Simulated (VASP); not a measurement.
# NbRu (P4/mmm) in VASP: single point with r2SCAN

Aim: the single point of NbRu with r2SCAN.

Program: VASP 6.6.1. These are calculated values, not measurements. Logs are shortened: lines on timing, memory, paths and dates and some standing lists are left out, and cuts for length are marked.

### Step 1. The cell of the first run

It takes space group P4/mmm (No. 123, tetragonal). Conventional cell: a = 3.280 Å, b = 3.280 Å, c = 3.232 Å, α = 90.00°, β = 90.00°, γ = 90.00°. Nb (site symmetry 4/mmm) has 8 Ru at 2.83 Å and 6 Nb at 3.23 to 3.28 Å within 3.7 Å. Ru (site symmetry 4/mmm) has 8 Nb at 2.83 Å and 6 Ru at 3.23 to 3.28 Å within 3.7 Å.

### Step 2. Single point, r2SCAN (strain +0.030 along x and y, +0.015 along z)

Input file POSCAR:

```
NbRu
1.0
    3.2795200000      0.0000000000      0.0000000000
    0.0000000000      3.2795200000      0.0000000000
    0.0000000000      0.0000000000      3.2317600000
Nb Ru
1 1
Direct
    0.0000000000      0.0000000000      0.0000000000
    0.5000000000      0.5000000000      0.5000000000
```

Input file INCAR.step1:

```
SYSTEM = NbRu
ALGO = Normal
EDIFF = 1E-4
ENCUT = 520
GGA = PE
ISMEAR = 0
LASPH = .TRUE.
LCHARG = .FALSE.
LREAL = .FALSE.
LWAVE = .TRUE.
NBANDS = 20
NELM = 80
PREC = Accurate
SIGMA = 0.15
```

Input file INCAR.step2:

```
SYSTEM = NbRu
ALGO = Normal
EDIFF = 1E-7
ENCUT = 520
ISIF = 2
ISMEAR = 0
ISTART = 1
LASPH = .TRUE.
LCHARG = .TRUE.
LELF = .TRUE.
LMIXTAU = .TRUE.
LREAL = .FALSE.
LVHAR = .TRUE.
LWAVE = .FALSE.
METAGGA = R2SCAN
NBANDS = 20
NELM = 80
PREC = Accurate
SIGMA = 0.15
```

Input file KPOINTS:

```
k-points
0
G
  16 16 16
  0 0 0
```

Potentials or basis: VASP PAW PBE potentials, release 64 (Nb_sv, Ru_pv).

Command:

```console
$ cat potpaw_PBE.64/Nb_sv/POTCAR potpaw_PBE.64/Ru_pv/POTCAR > POTCAR
$ cp INCAR.step1 INCAR
$ mpirun -np 1 vasp_std > vasp.out
$ cp INCAR.step2 INCAR
$ mpirun -np 1 vasp_std > vasp.out
```

OUTCAR:

```text
SYSTEM = NbRu
   EDIFF = 1E-7
   ENCUT = 520
   ISIF = 2
   ISMEAR = 0
   ISTART = 1
   LASPH = .TRUE.
   LREAL = .FALSE.
   METAGGA = R2SCAN
   NELM = 80
   PREC = Accurate

 ion  position               nearest neighbor table
   1  0.000  0.000  0.000-   2 2.83   2 2.83   2 2.83   2 2.83   2 2.83   2 2.83   2 2.83   2 2.83

   2  0.500  0.500  0.500-   1 2.83   1 2.83   1 2.83   1 2.83   1 2.83   1 2.83   1 2.83   1 2.83

  LATTYP: Found a simple tetragonal cell.
 ALAT       =     3.2795200000
 C/A-ratio  =     0.9854368932

  Lattice vectors:

 A1 = (   3.2795200000,   0.0000000000,   0.0000000000)
 A2 = (   0.0000000000,   3.2795200000,   0.0000000000)
 A3 = (   0.0000000000,   0.0000000000,   3.2317600000)

Analysis of symmetry for initial positions (statically):
=====================================================================
 Subroutine PRICEL returns:
 Original cell was already a primitive cell.

 Routine SETGRP: Setting up the symmetry group for a
 simple tetragonal supercell.

 Subroutine GETGRP returns: Found 16 space group operations
 (whereof 16 operations were pure point group operations)
 out of a pool of 16 trial point group operations.

The static configuration has the point symmetry D_4h.

Analysis of symmetry for dynamics (positions and initial velocities):
=====================================================================
 Subroutine PRICEL returns:
 Original cell was already a primitive cell.

 Routine SETGRP: Setting up the symmetry group for a
 simple tetragonal supercell.

 Subroutine GETGRP returns: Found 16 space group operations
 (whereof 16 operations were pure point group operations)
 out of a pool of 16 trial point group operations.

The dynamic configuration has the point symmetry D_4h.

 Subroutine INISYM returns: Found 16 space group operations
 (whereof 16 operations are pure point group operations),
 and found     1 'primitive' translations

----------------------------------------------------------------------------------------

                                     Primitive cell

  volume of cell :      34.7584

  direct lattice vectors                    reciprocal lattice vectors
     3.279520000  0.000000000  0.000000000     0.304922672  0.000000000  0.000000000
     0.000000000  3.279520000  0.000000000     0.000000000  0.304922672  0.000000000
     0.000000000  0.000000000  3.231760000     0.000000000  0.000000000  0.309428918

  length of vectors
     3.279520000  3.279520000  3.231760000     0.304922672  0.304922672  0.309428918

  position of ions in fractional coordinates (direct lattice)
     0.000000000  0.000000000  0.000000000
     0.500000000  0.500000000  0.500000000

  ion indices of the primitive-cell ions
   primitive index   ion index
                 1           1
                 2           2

----------------------------------------------------------------------------------------

 KPOINTS: k-points

Automatic generation of k-mesh.
 Grid dimensions read from file:
 generate k-points for:   16   16   16

 Generating k-lattice:

  Cartesian coordinates                     Fractional coordinates (reciprocal lattice)
     0.019057667  0.000000000  0.000000000     0.062500000  0.000000000  0.000000000
     0.000000000  0.019057667  0.000000000     0.000000000  0.062500000  0.000000000
     0.000000000  0.000000000  0.019339307     0.000000000  0.000000000  0.062500000

  Length of vectors
     0.019057667  0.019057667  0.019339307

  Shift w.r.t. Gamma in fractional coordinates (k-lattice)
     0.000000000  0.000000000  0.000000000

 Subroutine IBZKPT returns following result:
 ===========================================

 Found    405 irreducible k-points:

 Following reciprocal coordinates:
            Coordinates               Weight
  0.000000  0.000000  0.000000      1.000000
  0.062500  0.000000  0.000000      4.000000
  0.125000  0.000000  0.000000      4.000000
  0.187500  0.000000  0.000000      4.000000
  0.250000  0.000000  0.000000      4.000000
  0.312500  0.000000  0.000000      4.000000
[... 16 lines left out ...]
  0.437500  0.125000  0.000000      8.000000
  0.500000  0.125000  0.000000      4.000000
 [... further k-points ...]
   k-points           NKPTS =    405   k-points in BZ     NKDIM =    405   number of bands    NBANDS=     20
   number of dos      NEDOS =    301   number of ions     NIONS =      2
   total plane-waves  NPLWV =  13824
   dimension x,y,z NGX =    24 NGY =   24 NGZ =   24
   dimension x,y,z NGXF=    48 NGYF=   48 NGZF=   48
   ions per type =               1   1
   NGX,Y,Z   is equivalent  to a cutoff of  12.17, 12.17, 12.35 a.u.
   NGXF,Y,Z  is equivalent  to a cutoff of  24.33, 24.33, 24.69 a.u.
 SYSTEM =  NbRu
   PREC   = accura    normal or accurate (medium, high low for compatibility)
   ISTART =      1    job   : 0-new  1-cont  2-samecut
   ICHARG =      0    charge: 1-file 2-atom 10-const
   ISPIN  =      1    spin polarized calculation?
   LNONCOLLINEAR =      F non collinear calculations
   LSORBIT =      F    spin-orbit coupling
   LASPH  =      T    aspherical Exc in radial PAW
   ENCUT  =  520.0 eV  38.22 Ry    6.18 a.u.   6.10  6.10  6.01*2*pi/ulx,y,z
   NELM   =     80;   NELMIN=  2; NELMDL=  0     # of ELM steps
   EDIFF  = 0.1E-06   stopping-criterion for ELM
   LREAL  =      F    real-space projection
   EDIFFG = 0.1E-05   stopping-criterion for IOM
   NSW    =      0    number of steps for IOM
   IBRION =     -1    ionic relax: 0-MD 1-quasi-New 2-CG
   NFREE  =      0    steps in history (QN), initial steepest desc. (CG)
   ISIF   =      2    stress and relaxation
   ISYM   =      2    0-nonsym 1-usesym 2-fastsym
   POTIM  = 0.5000    time-step for ionic-motion
   TEBEG  =    0.0;   TEEND  =   0.0 temperature during run
   PSTRESS=    0.0 pullay stress
   NELECT =      27.0000    total number of electrons
   NUPDOWN=      -1.0000    fix difference up-down
   EMIN   =  10.00;   EMAX   =-10.00  energy-range for DOS
   EFERMI =   0.00;   METHOD = LEGACY
   ISMEAR =     0;   SIGMA  =   0.15  broadening in eV -4-tet -1-fermi 0-gaus
   EFERMI_NEDOS =   21; number of points for ismear=-14 and -15
   IALGO  =     38    algorithm
   IMIX   =      4    mixing-type and parameters
     AMIX     =   0.40;   BMIX     =  1.00
     AMIX_MAG =   1.60;   BMIX_MAG =  1.00
  volume/ion in A,a.u.               =      17.38       117.28
  Fermi-wavevector in a.u.,A,eV,Ry     =   1.504907  2.843861 30.813709  2.264744
  Thomas-Fermi vector in A             =   2.615825
   LORBIT       =      0    0 simple, 1 ext, 2 COOP (PROOUT), +10 PAW based schemes
   METAGGA = R2SCAN    functional components
   LHFCALC =     F    Hartree Fock is set to
   AEXX    =    0.0000 exact exchange contribution
   IVDW    =     0    specifies the selected vdW correction
   LEPSILON=     F    determine dielectric tensor
   LRPA    =     F    only Hartree local field effects (RPA)
 non-spin polarized calculation
 Gauss-broadening in eV      SIGMA  =   0.15
  energy-cutoff  :      520.00
  volume of cell :       34.76
 maximum number of plane-waves:       952
   NGX = 13   NGY = 13   NGZ = 13

 number of electron      27.0000003 magnetization

 Free energy of the ion-electron system (eV)
  ---------------------------------------------------
  ext. energy  EPLUGINS =         0.00000000
  ---------------------------------------------------
  free energy    TOTEN  =       -50.49889568 eV

  energy without entropy =      -50.45831774  energy(sigma->0) =      -50.47860671

 E-fermi :  11.1955     XC(G=0): -13.8086

 val. band max:       11.1946304305   @ k =   0.1250   0.0000   0.3750
 cond. band min:      11.1973967998   @ k =   0.5000   0.2500   0.3750
 fundamental gap:      0.0027663693
 Fermi energy:        11.1954574276

 k-point     1 :       0.0000    0.0000    0.0000
  band No.  band energies     occupation
      1     -46.4697      2.00000
      2     -33.2035      2.00000
      3     -33.2035      2.00000
      4     -33.2031      2.00000
      5     -21.6153      2.00000
      6     -21.6153      2.00000
[... 12 lines left out ...]
     19      19.2264      0.00000
     20      19.2264      0.00000

 k-point     2 :       0.0625    0.0000    0.0000
  band No.  band energies     occupation
      1     -46.4689      2.00000
      2     -33.2061      2.00000
      3     -33.2031      2.00000
      4     -33.2027      2.00000
      5     -21.6270      2.00000
      6     -21.6151      2.00000
[... 12 lines left out ...]
     19      18.9617      0.00000
     20      19.5272      0.00000

 k-point     3 :       0.1250    0.0000    0.0000
  band No.  band energies     occupation
      1     -46.4669      2.00000
      2     -33.2136      2.00000
      3     -33.2019      2.00000
      4     -33.2016      2.00000
      5     -21.6603      2.00000
      6     -21.6144      2.00000
[... 12 lines left out ...]
     19      18.2751      0.00000
     20      20.3077      0.00000

 k-point     4 :       0.1875    0.0000    0.0000
  band No.  band energies     occupation
      1     -46.4637      2.00000
      2     -33.2247      2.00000
      3     -33.2001      2.00000
      4     -33.1999      2.00000
      5     -21.7098      2.00000
      6     -21.6134      2.00000
[... 12 lines left out ...]
     19      17.3791      0.00000
     20      19.9851      0.00000

 k-point     5 :       0.2500    0.0000    0.0000
  band No.  band energies     occupation
      1     -46.4601      2.00000
      2     -33.2377      2.00000
      3     -33.1980      2.00000
      4     -33.1979      2.00000
      5     -21.7677      2.00000
      6     -21.6122      2.00000
[... 12 lines left out ...]
     19      16.4674      0.00000
     20      19.6844      0.00000
[... 353 lines left out ...]
      6     -21.6491      2.00000
[... 12 lines left out ...]
     19      16.1930      0.00000
     20      19.6844      0.00000

 k-point    22 :       0.3750    0.1250    0.0000
  band No.  band energies     occupation
      1     -46.4498      2.00000
      2     -33.2626      2.00000
      3     -33.2065      2.00000
      4     -33.1930      2.00000
      5     -21.8649      2.00000
      6     -21.6470      2.00000
[... 12 lines left out ...]
     19      15.5000      0.00000
     20      19.6844      0.00000

 k-point    23 :       0.4375    0.1250    0.0000
  band No.  band energies     occupation
      1     -46.4477      2.00000
      2     -33.2702      2.00000
      3     -33.2057      2.00000
      4     -33.1919      2.00000
      5     -21.8958      2.00000
      6     -21.6455      2.00000
[... 12 lines left out ...]
     19      15.1123      0.00000
     20      19.6844      0.00000

 k-point    24 :       0.5000    0.1250    0.0000
  band No.  band energies     occupation
      1     -46.4469      2.00000
      2     -33.2729      2.00000
      3     -33.2054      2.00000
      4     -33.1915      2.00000
      5     -21.9066      2.00000
      6     -21.6450      2.00000
[... 12 lines left out ...]
     19      14.9985      0.00000
     20      19.6844      0.00000

 [... further k-points ...]

------------------------ aborting loop because EDIFF is reached ----------------------------------------

  FORCE on cell =-STRESS in cart. coord.  units (eV):
  Direction    XX          YY          ZZ          XY          YZ          ZX
  --------------------------------------------------------------------------------------
  -------------------------------------------------------------------------------------
  Total       -4.0712735     -4.0712735     -4.4856705      0.0000000      0.0000000     -0.0000000
  in kB     -187.6640970   -187.6640970   -206.7655978      0.0000000      0.0000000     -0.0000000
  external PRESSURE =    -194.0312639 kB  Pullay stress =       0.0000000 kB

 VOLUME and BASIS-vectors are now :
 -----------------------------------------------------------------------------
  energy-cutoff  :      520.00
  volume of cell :       34.76
      direct lattice vectors                 reciprocal lattice vectors
     3.279520000  0.000000000  0.000000000     0.304922672  0.000000000  0.000000000
     0.000000000  3.279520000  0.000000000     0.000000000  0.304922672  0.000000000
     0.000000000  0.000000000  3.231760000     0.000000000  0.000000000  0.309428918

 POSITION                                       TOTAL-FORCE (eV/Angst)
 -----------------------------------------------------------------------------------
      0.00000      0.00000      0.00000         0.000000      0.000000      0.000000
      1.63976      1.63976      1.61588         0.000000      0.000000      0.000000
 -----------------------------------------------------------------------------------
    total drift:                                0.000000      0.000000     -0.000000

  FREE ENERGIE OF THE ION-ELECTRON SYSTEM (eV)
  ---------------------------------------------------
  free  energy   TOTEN  =       -50.4988956767 eV

  energy  without entropy=      -50.4583177394  energy(sigma->0) =      -50.47860671
```

It took 3.7 min on 1 thread of Intel Xeon 6975P-C (Granite Rapids), shared host; peak memory 0.37 GiB.

What came out:

| Property | Result |
| --- | --- |
| Free energy | -50.4989 eV |
| Pressure | -19.4 GPa |
| Band gap on the k mesh | zero (an odd number of electrons rules out a gap without spin polarisation) |

Caveat: the cell differs from its parent crystal (strain +0.030 along x and y, +0.015 along z); the cell stands under tension; the PAW data sets were made with another functional, which shifts forces and pressure a little.
